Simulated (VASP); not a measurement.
# LuF3 (P-3m1) in VASP: single point with PBEsol

Aim: the single point of LuF3 with PBEsol.

Program: VASP 6.6.1. These are calculated values, not measurements. Logs are shortened: lines on timing, memory, paths and dates and some standing lists are left out, and cuts for length are marked.

## (1) The cell of the first run

It takes space group P-3m1 (No. 164, trigonal). Conventional cell: a = 3.816 Å, b = 3.816 Å, c = 4.207 Å, α = 90.00°, β = 90.00°, γ = 120.00°. Lu (site symmetry -3m) has 8 F at 2.10 to 2.25 Å within 2.8 Å. Within 3.0 Å of F (site symmetry 3m) lie 3 Lu at 2.25 Å and 6 F at 2.39 to 2.75 Å. F (site symmetry -3m) has 2 Lu at 2.10 Å and 6 F at 2.75 Å within 2.8 Å.

## (2) Single point, PBEsol

The input, INCAR:

```
PREC = Accurate
ENCUT = 600
EDIFF = 1E-6
ISMEAR = 0
SIGMA = 0.01
LREAL = False
LASPH = True
NELM = 120
ALGO = Normal
ISIF = 2
LWAVE = False
LCHARG = False
GGA = PS
NBANDS = 31
GGA_COMPAT = False
```

The input, KPOINTS:

```
regular mesh
0
Gamma
  6 6 5
```

The input, POSCAR:

```
LuF3
1.0
    3.8158860000      0.0000000000      0.0000000000
   -1.9079430000      3.3046540000      0.0000000000
    0.0000000000      0.0000000000      4.2071870000
Lu F
1 3
Direct
    0.0000000000      0.0000000000      0.5000000000
    0.3333333333      0.6666666667      0.6099890000
    0.6666666667      0.3333333333      0.3900110000
    0.0000000000      0.0000000000      0.0000000000
```

Potentials or basis: VASP PAW PBE potentials, release 64 (Lu, F).

Launch:

```
$ cat potpaw_PBE.64/Lu/POTCAR potpaw_PBE.64/F/POTCAR > POTCAR
$ mpirun -np 1 vasp_std > vasp.out
```

OUTCAR:

```text
PREC = Accurate
   ENCUT = 600
   EDIFF = 1E-6
   ISMEAR = 0
   LREAL = False
   LASPH = True
   NELM = 120
   ISIF = 2
   GGA = PS

 ion  position               nearest neighbor table
   1  0.000  0.000  0.500-   4 2.10   4 2.10   2 2.25   3 2.25   3 2.25   2 2.25   3 2.25   2 2.25

   2  0.333  0.667  0.610-   1 2.25   1 2.25   1 2.25
   3  0.667  0.333  0.390-   1 2.25   1 2.25   1 2.25
   4  0.000  0.000  0.000-   1 2.10   1 2.10

  LATTYP: Found a hexagonal cell.
 ALAT       =     3.8158860000
 C/A-ratio  =     1.1025452542

  Lattice vectors:

 A1 = (   3.8158860000,   0.0000000000,   0.0000000000)
 A2 = (  -1.9079430000,   3.3046540000,   0.0000000000)
 A3 = (   0.0000000000,   0.0000000000,   4.2071870000)

Analysis of symmetry for initial positions (statically):
=====================================================================
 Subroutine PRICEL returns:
 Original cell was already a primitive cell.

 Routine SETGRP: Setting up the symmetry group for a
 hexagonal supercell.

 Subroutine GETGRP returns: Found 12 space group operations
 (whereof 12 operations were pure point group operations)
 out of a pool of 24 trial point group operations.

The static configuration has the point symmetry D_3d.

Analysis of symmetry for dynamics (positions and initial velocities):
=====================================================================
 Subroutine PRICEL returns:
 Original cell was already a primitive cell.

 Routine SETGRP: Setting up the symmetry group for a
 hexagonal supercell.

 Subroutine GETGRP returns: Found 12 space group operations
 (whereof 12 operations were pure point group operations)
 out of a pool of 24 trial point group operations.

The dynamic configuration has the point symmetry D_3d.

 Subroutine INISYM returns: Found 12 space group operations
 (whereof 12 operations are pure point group operations),
 and found     1 'primitive' translations

----------------------------------------------------------------------------------------

                                     Primitive cell

  volume of cell :      53.0534

  direct lattice vectors                    reciprocal lattice vectors
     3.815886000  0.000000000  0.000000000     0.262062336  0.151301770  0.000000000
    -1.907943000  3.304654000  0.000000000     0.000000000  0.302603540  0.000000000
     0.000000000  0.000000000  4.207187000     0.000000000  0.000000000  0.237688508

  length of vectors
     3.815886000  3.815885815  4.207187000     0.302603526  0.302603540  0.237688508

  position of ions in fractional coordinates (direct lattice)
     0.000000000  0.000000000  0.500000000
     0.333333333  0.666666667  0.609989000
     0.666666667  0.333333333  0.390011000
     0.000000000  0.000000000  0.000000000

  ion indices of the primitive-cell ions
   primitive index   ion index
                 1           1
                 2           2
                 3           3
                 4           4

----------------------------------------------------------------------------------------

 KPOINTS: regular mesh

Automatic generation of k-mesh.
 Grid dimensions read from file:
 generate k-points for:    6    6    5

 Generating k-lattice:

  Cartesian coordinates                     Fractional coordinates (reciprocal lattice)
     0.043677056  0.025216962  0.000000000     0.166666667  0.000000000  0.000000000
     0.000000000  0.050433923  0.000000000     0.000000000  0.166666667  0.000000000
     0.000000000  0.000000000  0.047537702     0.000000000  0.000000000  0.200000000

  Length of vectors
     0.050433921  0.050433923  0.047537702

  Shift w.r.t. Gamma in fractional coordinates (k-lattice)
     0.000000000  0.000000000  0.000000000

 Subroutine IBZKPT returns following result:
 ===========================================

 Found     27 irreducible k-points:

 Following reciprocal coordinates:
            Coordinates               Weight
  0.000000  0.000000  0.000000      1.000000
  0.166667  0.000000  0.000000      6.000000
  0.333333  0.000000  0.000000      6.000000
  0.500000  0.000000  0.000000      3.000000
  0.166667  0.166667  0.000000      6.000000
  0.333333  0.166667  0.000000     12.000000
[... 16 lines left out ...]
  0.500000  0.000000  0.400000      6.000000
  0.166667  0.166667  0.400000     12.000000
 [... further k-points ...]
   k-points           NKPTS =     27   k-points in BZ     NKDIM =     27   number of bands    NBANDS=     31
   number of dos      NEDOS =    301   number of ions     NIONS =      4
   total plane-waves  NPLWV =  32400
   dimension x,y,z NGX =    30 NGY =   30 NGZ =   36
   dimension x,y,z NGXF=    60 NGYF=   60 NGZF=   72
   ions per type =               1   3
   NGX,Y,Z   is equivalent  to a cutoff of  13.07, 13.07, 14.23 a.u.
   NGXF,Y,Z  is equivalent  to a cutoff of  26.14, 26.14, 28.45 a.u.
 SYSTEM =  unknown system
   PREC   = accura    normal or accurate (medium, high low for compatibility)
   ISTART =      0    job   : 0-new  1-cont  2-samecut
   ICHARG =      2    charge: 1-file 2-atom 10-const
   ISPIN  =      1    spin polarized calculation?
   LNONCOLLINEAR =      F non collinear calculations
   LSORBIT =      F    spin-orbit coupling
   LASPH  =      T    aspherical Exc in radial PAW
   ENCUT  =  600.0 eV  44.10 Ry    6.64 a.u.   7.62  7.62  8.40*2*pi/ulx,y,z
   NELM   =    120;   NELMIN=  2; NELMDL= -5     # of ELM steps
   EDIFF  = 0.1E-05   stopping-criterion for ELM
   LREAL  =      F    real-space projection
   EDIFFG = 0.1E-04   stopping-criterion for IOM
   NSW    =      0    number of steps for IOM
   IBRION =     -1    ionic relax: 0-MD 1-quasi-New 2-CG
   NFREE  =      0    steps in history (QN), initial steepest desc. (CG)
   ISIF   =      2    stress and relaxation
   ISYM   =      2    0-nonsym 1-usesym 2-fastsym
   POTIM  = 0.5000    time-step for ionic-motion
   TEBEG  =    0.0;   TEEND  =   0.0 temperature during run
   PSTRESS=    0.0 pullay stress
   NELECT =      46.0000    total number of electrons
   NUPDOWN=      -1.0000    fix difference up-down
   EMIN   =  10.00;   EMAX   =-10.00  energy-range for DOS
   EFERMI =   0.00;   METHOD = LEGACY
   ISMEAR =     0;   SIGMA  =   0.01  broadening in eV -4-tet -1-fermi 0-gaus
   EFERMI_NEDOS =   21; number of points for ismear=-14 and -15
   IALGO  =     38    algorithm
   IMIX   =      4    mixing-type and parameters
     AMIX     =   0.40;   BMIX     =  1.00
     AMIX_MAG =   1.60;   BMIX_MAG =  1.00
  volume/ion in A,a.u.               =      13.26        89.51
  Fermi-wavevector in a.u.,A,eV,Ry     =   1.561072  2.949999 33.156677  2.436947
  Thomas-Fermi vector in A             =   2.664191
   LORBIT       =      0    0 simple, 1 ext, 2 COOP (PROOUT), +10 PAW based schemes
   GGA     = PS    functional components
   LHFCALC =     F    Hartree Fock is set to
   AEXX    =    0.0000 exact exchange contribution
   IVDW    =     0    specifies the selected vdW correction
   LEPSILON=     F    determine dielectric tensor
   LRPA    =     F    only Hartree local field effects (RPA)
 non-spin polarized calculation
 Gauss-broadening in eV      SIGMA  =   0.01
  energy-cutoff  :      600.00
  volume of cell :       53.05
 maximum number of plane-waves:      1823
   NGX = 15   NGY = 15   NGZ = 17

 number of electron      46.0000007 magnetization

 Free energy of the ion-electron system (eV)
  ---------------------------------------------------
  ext. energy  EPLUGINS =         0.00000000
  ---------------------------------------------------
  free energy    TOTEN  =       -26.74852999 eV

  energy without entropy =      -26.74852999  energy(sigma->0) =      -26.74852999

 E-fermi :  -1.2019     XC(G=0): -10.3923

 val. band max:       -1.3400595974   @ k =   0.3333   0.3333   0.0000
 cond. band min:       5.1445526623   @ k =   0.0000   0.0000   0.0000
 fundamental gap:      6.4846122598
 Fermi energy:        -1.2018678682

 k-point     1 :       0.0000    0.0000    0.0000
  band No.  band energies     occupation
      1     -53.8629      2.00000
      2     -24.8412      2.00000
      3     -24.6180      2.00000
      4     -24.6180      2.00000
      5     -23.0544      2.00000
      6     -22.0424      2.00000
[... 23 lines left out ...]
     30      12.2631      0.00000
     31      13.9698      0.00000

 k-point     2 :       0.1667    0.0000    0.0000
  band No.  band energies     occupation
      1     -53.8608      2.00000
      2     -25.0087      2.00000
      3     -24.8153      2.00000
      4     -24.6351      2.00000
      5     -22.5739      2.00000
      6     -22.0179      2.00000
[... 23 lines left out ...]
     30      12.4337      0.00000
     31      13.7790      0.00000

 k-point     3 :       0.3333    0.0000    0.0000
  band No.  band energies     occupation
      1     -53.8565      2.00000
      2     -25.4931      2.00000
      3     -24.7620      2.00000
      4     -24.6691      2.00000
      5     -22.2357      2.00000
      6     -22.0258      2.00000
[... 23 lines left out ...]
     30      11.6945      0.00000
     31      13.9756      0.00000

 k-point     4 :       0.5000    0.0000    0.0000
  band No.  band energies     occupation
      1     -53.8543      2.00000
      2     -25.6755      2.00000
      3     -24.7324      2.00000
      4     -24.6860      2.00000
      5     -22.2957      2.00000
      6     -22.0410      2.00000
[... 635 lines left out ...]
     30      12.3210      0.00000
     31      13.8498      0.00000

 k-point    23 :       0.5000    0.0000    0.4000
  band No.  band energies     occupation
      1     -53.8527      2.00000
      2     -25.6855      2.00000
      3     -25.4699      2.00000
      4     -24.6804      2.00000
      5     -22.2704      2.00000
      6     -21.2703      2.00000
[... 23 lines left out ...]
     30      11.6085      0.00000
     31      13.4407      0.00000

 k-point    24 :       0.1667    0.1667    0.4000
  band No.  band energies     occupation
      1     -53.8559      2.00000
      2     -25.5325      2.00000
      3     -25.3282      2.00000
      4     -24.7331      2.00000
      5     -21.9551      2.00000
      6     -21.8891      2.00000
[... 23 lines left out ...]
     30      11.9659      0.00000
     31      13.6924      0.00000

 [... further k-points ...]

------------------------ aborting loop because EDIFF is reached ----------------------------------------

  FORCE on cell =-STRESS in cart. coord.  units (eV):
  Direction    XX          YY          ZZ          XY          YZ          ZX
  --------------------------------------------------------------------------------------
  -------------------------------------------------------------------------------------
  Total        1.6038580      1.6038578      2.0329739     -0.0000000     -0.0000000      0.0000000
  in kB       48.4354451     48.4354389     61.3944611     -0.0000000     -0.0000000      0.0000000
  external PRESSURE =      52.7551150 kB  Pullay stress =       0.0000000 kB

 VOLUME and BASIS-vectors are now :
 -----------------------------------------------------------------------------
  energy-cutoff  :      600.00
  volume of cell :       53.05
      direct lattice vectors                 reciprocal lattice vectors
     3.815886000  0.000000000  0.000000000     0.262062336  0.151301770  0.000000000
    -1.907943000  3.304654000  0.000000000     0.000000000  0.302603540  0.000000000
     0.000000000  0.000000000  4.207187000     0.000000000  0.000000000  0.237688508

 POSITION                                       TOTAL-FORCE (eV/Angst)
 -----------------------------------------------------------------------------------
      0.00000      0.00000      2.10359        -0.000000      0.000000      0.000000
     -0.00000      2.20310      2.56634        -0.000000      0.000000      0.142352
      1.90794      1.10155      1.64085         0.000000     -0.000000     -0.142352
      0.00000      0.00000      0.00000        -0.000000      0.000000      0.000000
 -----------------------------------------------------------------------------------
    total drift:                                0.000000      0.000000      0.000000

  FREE ENERGIE OF THE ION-ELECTRON SYSTEM (eV)
  ---------------------------------------------------
  free  energy   TOTEN  =       -26.7485299870 eV

  energy  without entropy=      -26.7485299870  energy(sigma->0) =      -26.74852999
```

It took 66 s on 1 thread of Intel Xeon 8481C, shared host; peak memory 0.21 GiB.

What came out:

| Property | Result |
| --- | --- |
| Free energy | -26.7485 eV |
| Pressure | 5.3 GPa |
| Largest force | 0.142 eV/Å |
| Band gap on the k mesh | 6.48 eV (least direct gap 6.65 eV) |

Forces on the atoms (eV/Å):
```
Lu   0.000  0.000  0.000
F    0.000  0.000  0.142
F    0.000  0.000 -0.142
F    0.000  0.000  0.000
```

Stress tensor (GPa, compression positive):
```
4.84 0.00 0.00
0.00 4.84 0.00
0.00 0.00 6.14
```

Caveat: the cell stands under pressure; the PAW data sets were made with another functional, which shifts forces and pressure a little; spin-orbit coupling is left out, which moves the levels of the heavy elements. A k mesh can miss the band edges.
